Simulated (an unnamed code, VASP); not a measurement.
# AlCu in two plane-wave programs

Aim: how closely do two programs agree when they are given the same cell, functional and k mesh? The cell is taken from a series of runs on this material, whose earlier steps may have relaxed, scaled, displaced or heated it; both programs get it as it stands.

Method: plane waves, with VASP 6.6.1 beside it; LDA, in the unnamed code.

## (1) The starting structure

It takes space group Pm-3m (No. 221, cubic). The conventional cell has a = 2.922 Å, b = 2.922 Å, c = 2.922 Å, α = 90.00°, β = 90.00°, γ = 90.00°. Al has 8 Cu at 2.53 Å nearest. Nearest to Cu lie 8 Al at 2.53 Å. Farther neighbours are not listed.

Structure file:

```xyz
2
Lattice="2.9225 0.0000 0.0000 0.0000 2.9225 0.0000 0.0000 0.0000 2.9225" Properties=species:S:1:pos:R:3 pbc="T T T"
Al    0.0000    0.0000    0.0000
Cu    1.4612    1.4612    1.4612
```

## (2) VASP: zone-centre phonons, LDA

Second derivatives magnify differences that forces hide, and they need a tight electronic threshold.

Lines of VASP's logs that name or quote its potential files are left out.

INCAR reads:

```
SYSTEM = AlCu
PREC = Accurate
ENCUT = 600
EDIFF = 1E-08
NELM = 120
ISMEAR = -1
SIGMA = 0.1
LREAL = .FALSE.
ALGO = Normal
GGA = CA
NBANDS = 13
LASPH = .TRUE.
LORBIT = 11
LWAVE = .FALSE.
LCHARG = .FALSE.
ISIF = 2
IBRION = 8
GGA_COMPAT = .FALSE.
KPAR = 2
```

POSCAR reads:

```
AlCu
1.0
    2.9224858520      0.0000000000      0.0000000000
    0.0000000000      2.9224858520      0.0000000000
    0.0000000000      0.0000000000      2.9224858520
Al Cu
1 1
Direct
    0.0000000000      0.0000000000      0.0000000000
    0.5000000000      0.5000000000      0.5000000000
```

KPOINTS reads:

```
Automatic mesh
0
Gamma
12 12 12
0 0 0
```

The projector-augmented-wave data sets are Al and Cu (LDA family, release 64).

On the command line:

```bash
$ mpirun -np 2 vasp_std
```

Numbers of over 12 decimals in the logs are rounded to 6 here.

The log of the run:

```text
[banner, memory and clock lines left out]
running    2 mpi-ranks, on    1 nodes
 distrk:  each k-point on    1 cores,    2 groups
 distr:  one band on    1 cores,    1 groups

 POSCAR found type information on POSCAR AlCu
 POSCAR found :  2 types and       2 ions
 LDA part: xc-table for (Slater(with rela. corr.)+CA(PZ))
 , standard interpolation
 POSCAR, INCAR and KPOINTS ok, starting setup
 FFT: planning ... GRIDC
 FFT: planning ... GRID_SOFT
 FFT: planning ... GRID
 WAVECAR not read
 entering main loop
       N       E                     dE             d eps       ncg     rms          rms(c)
DAV:   1     0.556439891799E+02    0.55644E+02   -0.67609E+03  2276   0.157E+03
DAV:   2    -0.888539966647E+01   -0.64529E+02   -0.58947E+02  2289   0.232E+02
DAV:   3    -0.111922071474E+02   -0.23068E+01   -0.22359E+01  2733   0.506E+01
DAV:   4    -0.112308945724E+02   -0.38687E-01   -0.38661E-01  2583   0.533E+00
DAV:   5    -0.112318918076E+02   -0.99724E-03   -0.99719E-03  3020   0.882E-01    0.123E+01
DAV:   6    -0.116253038498E+02   -0.39341E+00   -0.40834E+01  2509   0.176E+02    0.929E+00
DAV:   7    -0.928971741416E+01    0.23356E+01   -0.80183E+00  2599   0.821E+01    0.102E+00
DAV:   8    -0.926266603906E+01    0.27051E-01   -0.47981E-01  3029   0.172E+01    0.119E+00
DAV:   9    -0.923951761323E+01    0.23148E-01   -0.79091E-02  2873   0.732E+00    0.771E-02
DAV:  10    -0.923958145298E+01   -0.63840E-04   -0.12788E-03  2432   0.322E-01    0.554E-02
DAV:  11    -0.923953044643E+01    0.51007E-04   -0.48419E-04  3175   0.609E-01    0.204E-02
DAV:  12    -0.923952315125E+01    0.72952E-05   -0.28145E-05  3259   0.133E-01    0.704E-03
DAV:  13    -0.923952316334E+01   -0.12088E-07   -0.47110E-07  2509   0.603E-03    0.665E-03
DAV:  14    -0.923952264241E+01    0.52093E-06   -0.79502E-07  3147   0.245E-02    0.342E-03
DAV:  15    -0.923952251306E+01    0.12935E-06   -0.48155E-07  3235   0.176E-02    0.112E-03
DAV:  16    -0.923952251291E+01    0.14597E-09   -0.99663E-09  1533   0.868E-04
   1 F= -.92395225E+01 E0= -.92308869E+01  d E =-.172712E-01
 Linear response reoptimize wavefunctions to high precision
DAV:   1    -0.923952251274E+01    0.17417E-09   -0.26802E-09  1780   0.137E-03
DAV:   2    -0.923952251274E+01    0.00000E+00   -0.23645E-10  1297   0.168E-04
 Linear response DOF=           2
 Linear response progress:
  Degree of freedom:   1/  2
       N       E                     dE             d eps       ncg     rms          rms(c)
RMM:   1    -0.570482663218E-02   -0.57048E-02    0.16681E-03 10210   0.933E-01
RMM:   2    -0.527223917577E-02    0.43259E-03   -0.55858E-04  7552   0.496E-01    0.583E-02
RMM:   3    -0.532624864247E-02   -0.54009E-04   -0.51888E-04  8639   0.180E-01    0.280E-02
RMM:   4    -0.537396791806E-02   -0.47719E-04   -0.39219E-05  8571   0.609E-02    0.981E-03
RMM:   5    -0.538538877605E-02   -0.11421E-04   -0.44331E-06  9014   0.172E-02    0.478E-03
RMM:   6    -0.538350080647E-02    0.18880E-05   -0.65161E-07  8664   0.480E-03    0.610E-04
RMM:   7    -0.538397854802E-02   -0.47774E-06   -0.84845E-08  8403   0.156E-03    0.566E-04
RMM:   8    -0.538403884113E-02   -0.60293E-07   -0.31807E-08  8551   0.568E-04    0.491E-04
RMM:   9    -0.538418326539E-02   -0.14442E-06   -0.94329E-09  8962   0.202E-04    0.144E-04
RMM:  10    -0.538412634942E-02    0.56916E-07   -0.39186E-09  8936   0.638E-05    0.564E-06
RMM:  11    -0.538412618932E-02    0.16010E-09   -0.19311E-10  9299   0.261E-05    0.330E-06
 first order change of Fermi-energy  -0.31431E-04
 force on displaced ion       1 direction 1 :  -4.716  -0.000   0.000
 Linear response progress:
  Degree of freedom:   2/  2
       N       E                     dE             d eps       ncg     rms          rms(c)
RMM:   1    -0.239550184833E+00   -0.23955E+00   -0.11420E-01  7160   0.386E+00
RMM:   2    -0.239937154438E+00   -0.38697E-03   -0.38817E-03  7471   0.886E-01    0.152E-01
RMM:   3    -0.239981242997E+00   -0.44089E-04   -0.55967E-04  8071   0.199E-01    0.923E-02
RMM:   4    -0.240347584818E+00   -0.36634E-03   -0.46739E-04  8306   0.182E-01    0.150E-02
RMM:   5    -0.240269938435E+00    0.77646E-04   -0.21815E-05  8170   0.419E-02    0.606E-03
RMM:   6    -0.240279216659E+00   -0.92782E-05   -0.12856E-06  7745   0.126E-02    0.232E-03
RMM:   7    -0.240279992188E+00   -0.77553E-06   -0.26114E-07  7702   0.681E-03    0.138E-03
RMM:   8    -0.240265048288E+00    0.14944E-04   -0.87928E-08  8535   0.246E-03    0.805E-05
RMM:   9    -0.240264333509E+00    0.71478E-06   -0.14605E-08  8948   0.642E-04    0.496E-05
RMM:  10    -0.240264659519E+00   -0.32601E-06   -0.11375E-08  9006   0.247E-04    0.348E-05
RMM:  11    -0.240264286889E+00    0.37263E-06   -0.11699E-08  8885   0.143E-04    0.992E-06
RMM:  12    -0.240264382286E+00   -0.95396E-07   -0.11624E-08  8962   0.871E-05    0.175E-06
RMM:  13    -0.240264375275E+00    0.70107E-08   -0.11697E-08  9115   0.734E-05    0.716E-07
 first order change of Fermi-energy   0.10216E-02
 force on displaced ion       2 direction 1 :  -4.659   0.000  -0.000
 Linear response finished
```

OUTCAR, selected parts (step 2):

```text
ion  position               nearest neighbor table
   1  0.000  0.000  0.000-   2 2.53   2 2.53   2 2.53   2 2.53   2 2.53   2 2.53   2 2.53   2 2.53

  LATTYP: Found a simple cubic cell.
 ALAT       =     2.9224858520

 Subroutine GETGRP returns: Found 48 space group operations
 (whereof 48 operations were pure point group operations)

The static configuration has the point symmetry O_h .

 Found     84 irreducible k-points:

   k-points           NKPTS =     84   k-points in BZ     NKDIM =     84   number of bands    NBANDS=     13

   dimension x,y,z NGX =    24 NGY =   24 NGZ =   24
   dimension x,y,z NGXF=    48 NGYF=   48 NGZF=   48

   ENCUT  =  600.0 eV  44.10 Ry    6.64 a.u.   5.84  5.84  5.84*2*pi/ulx,y,z

   NELECT =      14.0000    total number of electrons

 k-points in reciprocal lattice and weights: Automatic mesh
   0.00000000  0.00000000  0.00000000       0.001
   0.08333333  0.00000000  0.00000000       0.003
   0.16666667  0.00000000  0.00000000       0.003
   0.25000000  0.00000000  0.00000000       0.003
   0.33333333  0.00000000  0.00000000       0.003
   0.41666667  0.00000000  0.00000000       0.003
   0.50000000  0.00000000  0.00000000       0.002
   0.08333333  0.08333333  0.00000000       0.007
   0.16666667  0.08333333  0.00000000       0.014
[...]
0.50000000  0.50000000  0.41666667       0.003
   0.50000000  0.50000000  0.50000000       0.001

 average (electrostatic) potential at core
       1 -69.3479       2 -63.8131

  Total        0.1056876      0.1056876      0.1056876      0.0000000     -0.0000000     -0.0000000
  in kB        6.7838679      6.7838679      6.7838679      0.0000000     -0.0000000     -0.0000000
  external PRESSURE =       6.7838679 kB  Pullay stress =       0.0000000 kB

  energy-cutoff  :      600.00
  volume of cell :       24.96
      direct lattice vectors                 reciprocal lattice vectors
     2.922485852  0.000000000  0.000000000     0.342174454  0.000000000  0.000000000
     0.000000000  2.922485852  0.000000000     0.000000000  0.342174454  0.000000000
     0.000000000  0.000000000  2.922485852     0.000000000  0.000000000  0.342174454

 POSITION                                       TOTAL-FORCE (eV/Angst)
 -----------------------------------------------------------------------------------
      0.00000      0.00000      0.00000         0.000000      0.000000      0.000000
      1.46124      1.46124      1.46124         0.000000      0.000000      0.000000
 -----------------------------------------------------------------------------------
    total drift:                                0.000000     -0.000000     -0.000000

 Eigenvectors and eigenvalues of the dynamical matrix
 ----------------------------------------------------

   1 f  =    7.786935 THz    48.926756 2PiTHz  259.744196 cm-1    32.204161 meV
             X         Y         Z           dx          dy          dz
      0.000000  0.000000  0.000000     0.839348    0.000000   -0.000000
      1.461243  1.461243  1.461243    -0.543594   -0.000000    0.000000

   2 f  =    7.786935 THz    48.926756 2PiTHz  259.744196 cm-1    32.204161 meV
             X         Y         Z           dx          dy          dz
      0.000000  0.000000  0.000000     0.000000    0.839348    0.000000
      1.461243  1.461243  1.461243     0.000000   -0.543594    0.000000

   3 f  =    7.786935 THz    48.926756 2PiTHz  259.744196 cm-1    32.204161 meV
             X         Y         Z           dx          dy          dz
      0.000000  0.000000  0.000000     0.000000   -0.000000    0.839348
      1.461243  1.461243  1.461243     0.000000    0.000000   -0.543594

   4 f/i=    0.021726 THz     0.136509 2PiTHz    0.724705 cm-1     0.089852 meV
             X         Y         Z           dx          dy          dz
      0.000000  0.000000  0.000000    -0.000000   -0.543594   -0.000000
      1.461243  1.461243  1.461243    -0.000000   -0.839348    0.000000

   5 f/i=    0.021726 THz     0.136509 2PiTHz    0.724705 cm-1     0.089852 meV
             X         Y         Z           dx          dy          dz
      0.000000  0.000000  0.000000    -0.000000    0.000000   -0.543594
      1.461243  1.461243  1.461243    -0.000000    0.000000   -0.839348

   6 f/i=    0.021726 THz     0.136509 2PiTHz    0.724705 cm-1     0.089852 meV
             X         Y         Z           dx          dy          dz
      0.000000  0.000000  0.000000     0.543594   -0.000000   -0.000000
      1.461243  1.461243  1.461243     0.839348   -0.000000    0.000000

 ELASTIC MODULI CONTR FROM IONIC RELAXATION (kBar)
 Direction    XX          YY          ZZ          XY          YZ          ZX
 --------------------------------------------------------------------------------
 XX           0.0000      0.0000      0.0000      0.0000      0.0000      0.0000
 YY           0.0000      0.0000      0.0000      0.0000      0.0000      0.0000
 ZZ           0.0000      0.0000      0.0000      0.0000      0.0000      0.0000
 XY           0.0000      0.0000      0.0000      0.0000      0.0000      0.0000
 YZ           0.0000      0.0000      0.0000      0.0000      0.0000      0.0000
 ZX           0.0000      0.0000      0.0000      0.0000      0.0000      0.0000
 --------------------------------------------------------------------------------
```

Energies printed during the response cycles are not total energies of the cell.

(Part 1 of 2 ends here.)

[Lines on the potential files, build, host, timing and source positions are cut from VASP's logs without a mark.]

[Logs are printed without paths, hosts, clocks, repeated set-up lines and the standing remarks that a program may print on its own settings, such as how far it seeks lower states.]

[Hosts, paths, dates, database ids (printed as entryN), source tags and the programs' standing remarks are cut or masked in the printed files.]

[VASP runs that did not converge can be left out without a line of their own.]
